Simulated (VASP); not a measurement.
# LaSiPt (I4_1md) in VASP: single point with r2SCAN

Aim: the single point of LaSiPt with r2SCAN.

Everything below comes from runs of VASP 6.6.1. Logs are shortened: lines on timing, memory, paths and dates and some standing lists are left out, and cuts for length are marked.

**1. The cell of the first run**

The structure is tetragonal, space group I4_1md (No. 109). Conventional cell: a = 4.284 Å, b = 4.284 Å, c = 14.660 Å, α = 90.00°, β = 90.00°, γ = 90.00°. La (site symmetry 2mm) has 6 Pt at 3.20 to 3.29 Å and 6 Si at 3.25 to 3.28 Å and 8 La at 4.24 to 4.28 Å within 4.3 Å. Within 3.3 Å of Pt (site symmetry 2mm) lie 3 Si at 2.46 Å and 6 La at 3.20 to 3.29 Å. Within 3.3 Å of Si (site symmetry 2mm) lie 3 Pt at 2.46 Å and 6 La at 3.25 to 3.28 Å.

**2. Single point, r2SCAN**

POSCAR

```
LaSiPt
1.0
   -2.1419550400      2.1419550400      7.3299094000
    2.1419550400     -2.1419550400      7.3299094000
    2.1419550400      2.1419550400     -7.3299094000
La Pt Si
2 2 2
Direct
    0.0799641300      0.0799641300      0.0000000000
    0.8299641300      0.3299641300      0.5000000000
    0.6674091100      0.6674091100      0.0000000000
    0.4174091100      0.9174091100      0.5000000000
    0.4996257600      0.4996257600      0.0000000000
    0.2496257600      0.7496257600      0.5000000000
```

INCAR.step1

```
SYSTEM = LaSiPt
PREC     = Accurate       ! precision mode
ENCUT    = 520            ! plane-wave cutoff, eV
ISMEAR   = 0              ! smearing method
SIGMA    = 0.1            ! smearing width, eV
LREAL    = .False.        ! projectors in reciprocal space
LASPH    = .True.         ! aspherical terms in the spheres
NELM     = 100            ! most SCF steps
NBANDS   = 34             ! bands
GGA      = PE             ! functional
ALGO     = Normal         ! electronic algorithm
EDIFF    = 1E-4           ! SCF threshold, eV
LWAVE    = .True.         ! write WAVECAR
LCHARG   = .False.        ! write CHGCAR
```

INCAR.step2

```
SYSTEM = LaSiPt
PREC     = Accurate       ! precision mode
ENCUT    = 520            ! plane-wave cutoff, eV
EDIFF    = 1E-7           ! SCF threshold, eV
ISMEAR   = 0              ! smearing method
SIGMA    = 0.1            ! smearing width, eV
LREAL    = .False.        ! projectors in reciprocal space
LASPH    = .True.         ! aspherical terms in the spheres
NELM     = 100            ! most SCF steps
ALGO     = Normal         ! electronic algorithm
ISIF     = 2              ! what is computed and relaxed
LWAVE    = .False.        ! write WAVECAR
LCHARG   = .True.         ! write CHGCAR
METAGGA  = R2SCAN         ! meta-GGA
LMIXTAU  = .True.       
LELF     = .True.         ! ELF
LVHAR    = .True.       
NBANDS   = 34             ! bands
ISTART   = 1
```

KPOINTS

```
regular mesh
0
Gamma
  6 6 6
  0 0 0
```

Potentials or basis: VASP PAW PBE potentials, release 64 (La, Pt, Si).

The run is started by

```bash
cat potpaw_PBE.64/La/POTCAR potpaw_PBE.64/Pt/POTCAR potpaw_PBE.64/Si/POTCAR > POTCAR
cp INCAR.step1 INCAR
mpirun -np 1 vasp_std > vasp.out
cp INCAR.step2 INCAR
mpirun -np 1 vasp_std > vasp.out
```

OUTCAR:

```text
SYSTEM = LaSiPt
   PREC = Accurate
   ENCUT = 520
   EDIFF = 1E-7
   ISMEAR = 0
   LREAL = .False.
   LASPH = .True.
   NELM = 100
   ISIF = 2
   METAGGA = R2SCAN
   ISTART = 1

 ion  position               nearest neighbor table
   1  0.080  0.080  0.000-   4 3.20   4 3.20   5 3.25   5 3.25   5 3.25   5 3.25   6 3.28   6 3.28
                             3 3.29   3 3.29   3 3.29   3 3.29
   2  0.830  0.330  0.500-   3 3.20   3 3.20   6 3.25   6 3.25   6 3.25   6 3.25   5 3.28   5 3.28
                             4 3.29   4 3.29   4 3.29   4 3.29
   3  0.667  0.667  0.000-   6 2.46   6 2.46   5 2.46   2 3.20   2 3.20   1 3.29   1 3.29   1 3.29
                             1 3.29
   4  0.417  0.917  0.500-   5 2.46   5 2.46   6 2.46   1 3.20   1 3.20   2 3.29   2 3.29   2 3.29
                             2 3.29
   5  0.500  0.500  0.000-   4 2.46   4 2.46   3 2.46   1 3.25   1 3.25   1 3.25   1 3.25   2 3.28
                             2 3.28
   6  0.250  0.750  0.500-   3 2.46   3 2.46   4 2.46   2 3.25   2 3.25   2 3.25   2 3.25   1 3.28
                             1 3.28

  LATTYP: Found a body centered tetragonal cell.
 ALAT       =     4.2839100800
 C/A-ratio  =     3.4220650122

  Lattice vectors:

 A1 = (  -2.1419550400,   2.1419550400,   7.3299094000)
 A2 = (   2.1419550400,  -2.1419550400,   7.3299094000)
 A3 = (   2.1419550400,   2.1419550400,  -7.3299094000)

Analysis of symmetry for initial positions (statically):
=====================================================================
 Subroutine PRICEL returns:
 Original cell was already a primitive cell.

 Routine SETGRP: Setting up the symmetry group for a
 body centered tetragonal supercell.

 Subroutine GETGRP returns: Found  8 space group operations
 (whereof  4 operations were pure point group operations)
 out of a pool of 16 trial point group operations.

The static configuration has the point symmetry C_2v.
 The point group associated with its full space group is C_4v.

Analysis of symmetry for dynamics (positions and initial velocities):
=====================================================================
 Subroutine PRICEL returns:
 Original cell was already a primitive cell.

 Routine SETGRP: Setting up the symmetry group for a
 body centered tetragonal supercell.

 Subroutine GETGRP returns: Found  8 space group operations
 (whereof  4 operations were pure point group operations)
 out of a pool of 16 trial point group operations.

The dynamic configuration has the point symmetry C_2v.
 The point group associated with its full space group is C_4v.

 Subroutine INISYM returns: Found  8 space group operations
 (whereof  4 operations are pure point group operations),
 and found     1 'primitive' translations

----------------------------------------------------------------------------------------

                                     Primitive cell

  volume of cell :     134.5177

  direct lattice vectors                    reciprocal lattice vectors
    -2.141955040  2.141955040  7.329909400     0.000000000  0.233431604  0.068213667
     2.141955040 -2.141955040  7.329909400     0.233431604  0.000000000  0.068213667
     2.141955040  2.141955040 -7.329909400     0.233431604  0.233431604  0.000000000

  length of vectors
     7.931173595  7.931173595  7.931173595     0.243194198  0.243194198  0.330122140

  position of ions in fractional coordinates (direct lattice)
     0.079964130  0.079964130  0.000000000
     0.829964130  0.329964130  0.500000000
     0.667409110  0.667409110  0.000000000
     0.417409110  0.917409110  0.500000000
     0.499625760  0.499625760  0.000000000
     0.249625760  0.749625760  0.500000000

  ion indices of the primitive-cell ions
   primitive index   ion index
                 1           1
                 2           2
                 3           3
                 4           4
                 5           5
                 6           6

----------------------------------------------------------------------------------------

 KPOINTS: regular mesh

Automatic generation of k-mesh.
 Grid dimensions read from file:
 generate k-points for:    6    6    6

 Generating k-lattice:

  Cartesian coordinates                     Fractional coordinates (reciprocal lattice)
     0.000000000  0.038905267  0.011368945     0.166666667 -0.000000000  0.000000000
     0.038905267  0.000000000  0.011368945    -0.000000000  0.166666667  0.000000000
     0.038905267  0.038905267  0.000000000     0.000000000  0.000000000  0.166666667

  Length of vectors
     0.040532366  0.040532366  0.055020357

  Shift w.r.t. Gamma in fractional coordinates (k-lattice)
     0.000000000  0.000000000  0.000000000

 Subroutine IBZKPT returns following result:
 ===========================================

 Found     30 irreducible k-points:

 Following reciprocal coordinates:
            Coordinates               Weight
  0.000000  0.000000  0.000000      1.000000
  0.166667  0.000000  0.000000      8.000000
  0.333333  0.000000  0.000000      8.000000
  0.500000  0.000000  0.000000      4.000000
  0.166667  0.166667 -0.000000      8.000000
  0.333333  0.166667  0.000000     16.000000
[... 16 lines left out ...]
 -0.333333 -0.333333  0.166667      8.000000
 -0.166667 -0.333333  0.166667      8.000000
 [... further k-points ...]
   k-points           NKPTS =     30   k-points in BZ     NKDIM =     30   number of bands    NBANDS=     34
   number of dos      NEDOS =    301   number of ions     NIONS =      6
   total plane-waves  NPLWV = 216000
   dimension x,y,z NGX =    60 NGY =   60 NGZ =   60
   dimension x,y,z NGXF=   120 NGYF=  120 NGZF=  120
   ions per type =               2   2   2
   NGX,Y,Z   is equivalent  to a cutoff of  12.58, 12.58, 12.58 a.u.
   NGXF,Y,Z  is equivalent  to a cutoff of  25.15, 25.15, 25.15 a.u.
 SYSTEM =  LaSiPt
   PREC   = accura    normal or accurate (medium, high low for compatibility)
   ISTART =      1    job   : 0-new  1-cont  2-samecut
   ICHARG =      0    charge: 1-file 2-atom 10-const
   ISPIN  =      1    spin polarized calculation?
   LNONCOLLINEAR =      F non collinear calculations
   LSORBIT =      F    spin-orbit coupling
   LASPH  =      T    aspherical Exc in radial PAW
   ENCUT  =  520.0 eV  38.22 Ry    6.18 a.u.  14.75 14.75 14.75*2*pi/ulx,y,z
   NELM   =    100;   NELMIN=  2; NELMDL=  0     # of ELM steps
   EDIFF  = 0.1E-06   stopping-criterion for ELM
   LREAL  =      F    real-space projection
   EDIFFG = 0.1E-05   stopping-criterion for IOM
   NSW    =      0    number of steps for IOM
   IBRION =     -1    ionic relax: 0-MD 1-quasi-New 2-CG
   NFREE  =      0    steps in history (QN), initial steepest desc. (CG)
   ISIF   =      2    stress and relaxation
   ISYM   =      2    0-nonsym 1-usesym 2-fastsym
   POTIM  = 0.5000    time-step for ionic-motion
   TEBEG  =    0.0;   TEEND  =   0.0 temperature during run
   PSTRESS=    0.0 pullay stress
   NELECT =      50.0000    total number of electrons
   NUPDOWN=      -1.0000    fix difference up-down
   EMIN   =  10.00;   EMAX   =-10.00  energy-range for DOS
   EFERMI =   0.00;   METHOD = LEGACY
   ISMEAR =     0;   SIGMA  =   0.10  broadening in eV -4-tet -1-fermi 0-gaus
   EFERMI_NEDOS =   21; number of points for ismear=-14 and -15
   IALGO  =     38    algorithm
   IMIX   =      4    mixing-type and parameters
     AMIX     =   0.40;   BMIX     =  1.00
     AMIX_MAG =   1.60;   BMIX_MAG =  1.00
  volume/ion in A,a.u.               =      22.42       151.29
  Fermi-wavevector in a.u.,A,eV,Ry     =   1.177078  2.224354 18.851028  1.385511
  Thomas-Fermi vector in A             =   2.313430
   LORBIT       =      0    0 simple, 1 ext, 2 COOP (PROOUT), +10 PAW based schemes
   METAGGA = R2SCAN    functional components
   LHFCALC =     F    Hartree Fock is set to
   AEXX    =    0.0000 exact exchange contribution
   IVDW    =     0    specifies the selected vdW correction
   LEPSILON=     F    determine dielectric tensor
   LRPA    =     F    only Hartree local field effects (RPA)
 non-spin polarized calculation
 Gauss-broadening in eV      SIGMA  =   0.10
  energy-cutoff  :      520.00
  volume of cell :      134.52
 maximum number of plane-waves:      3644
   NGX = 29   NGY = 29   NGZ = 29

 number of electron      50.0000000 magnetization

 Free energy of the ion-electron system (eV)
  ---------------------------------------------------
  ext. energy  EPLUGINS =         0.00000000
  ---------------------------------------------------
  free energy    TOTEN  =      -187.62412464 eV

  energy without entropy =     -187.60765871  energy(sigma->0) =     -187.61589168

 E-fermi :   8.7087     XC(G=0): -11.4086

 val. band max:        8.6799663274   @ k =   0.1667   0.1667  -0.0000
 cond. band min:       8.7454813404   @ k =  -0.3333   0.5000   0.3333
 fundamental gap:      0.0655150131
 Fermi energy:         8.7086687270

 k-point     1 :       0.0000    0.0000    0.0000
  band No.  band energies     occupation
      1     -25.0040      2.00000
      2     -24.9690      2.00000
      3      -8.6427      2.00000
      4      -8.2287      2.00000
      5      -8.2287      2.00000
      6      -8.1785      2.00000
[... 26 lines left out ...]
     33      11.2610      0.00000
     34      11.3354      0.00000

 k-point     2 :       0.1667    0.0000    0.0000
  band No.  band energies     occupation
      1     -24.9980      2.00000
      2     -24.9671      2.00000
      3      -8.6037      2.00000
      4      -8.3216      2.00000
      5      -8.2703      2.00000
      6      -8.2246      2.00000
[... 26 lines left out ...]
     33      11.3150      0.00000
     34      11.3238      0.00000
[... 775 lines left out ...]
     33      11.2853      0.00000
     34      11.3287      0.00000

 k-point    24 :      -0.1667   -0.3333    0.1667
  band No.  band energies     occupation
      1     -24.9939      2.00000
      2     -24.9713      2.00000
      3      -8.5565      2.00000
      4      -8.3478      2.00000
      5      -8.2562      2.00000
      6      -8.2311      2.00000
[... 26 lines left out ...]
     33      11.3026      0.00000
     34      11.3100      0.00000

 [... further k-points ...]

------------------------ aborting loop because EDIFF is reached ----------------------------------------

  FORCE on cell =-STRESS in cart. coord.  units (eV):
  Direction    XX          YY          ZZ          XY          YZ          ZX
  --------------------------------------------------------------------------------------
  -------------------------------------------------------------------------------------
  Total       -0.9221923     -0.9221923     -1.0478022      0.0000000      0.0000000      0.0000000
  in kB      -10.9838035    -10.9838035    -12.4798847      0.0000000      0.0000000      0.0000000
  external PRESSURE =     -11.4824972 kB  Pullay stress =       0.0000000 kB

 VOLUME and BASIS-vectors are now :
 -----------------------------------------------------------------------------
  energy-cutoff  :      520.00
  volume of cell :      134.52
      direct lattice vectors                 reciprocal lattice vectors
    -2.141955040  2.141955040  7.329909400     0.000000000  0.233431604  0.068213667
     2.141955040 -2.141955040  7.329909400     0.233431604  0.000000000  0.068213667
     2.141955040  2.141955040 -7.329909400     0.233431604  0.233431604  0.000000000

 POSITION                                       TOTAL-FORCE (eV/Angst)
 -----------------------------------------------------------------------------------
      0.00000      0.00000      1.17226        -0.000000     -0.000000     -0.036271
      0.00000      2.14196      4.83721        -0.000000     -0.000000     -0.036271
      0.00000      0.00000      9.78410        -0.000000      0.000000      0.014810
      2.14196      0.00000      6.11914         0.000000     -0.000000      0.014810
      0.00000      0.00000      7.32442        -0.000000      0.000000      0.021462
      2.14196      0.00000      3.65947         0.000000     -0.000000      0.021462
 -----------------------------------------------------------------------------------
    total drift:                               -0.000008     -0.000008     -0.000001

  FREE ENERGIE OF THE ION-ELECTRON SYSTEM (eV)
  ---------------------------------------------------
  free  energy   TOTEN  =      -187.6241246442 eV

  energy  without entropy=     -187.6076587132  energy(sigma->0) =     -187.61589168
```

Wall time 70 min (1 thread of Intel Xeon Platinum 8488C (Sapphire Rapids), shared host); peak memory 0.66 GiB.

Results:

```yaml
Free_energy: -187.6241 eV
Pressure: -1.1 GPa
Largest_force: 0.036 eV/Å
Band_gap_on_the_k_mesh: zero (bands 25 and 26 overlap by 1.02 eV)
```

Forces on the atoms (eV/Å):
```
La   0.000  0.000 -0.036
La   0.000  0.000 -0.036
Pt   0.000  0.000  0.015
Pt   0.000  0.000  0.015
Si   0.000  0.000  0.021
Si   0.000  0.000  0.021
```

Stress tensor (GPa, compression positive):
```
-1.10  0.00  0.00
 0.00 -1.10  0.00
 0.00  0.00 -1.25
```

Caveat: the PAW data sets were made with another functional, which shifts forces and pressure a little; spin-orbit coupling is left out, which moves the levels of the heavy elements.
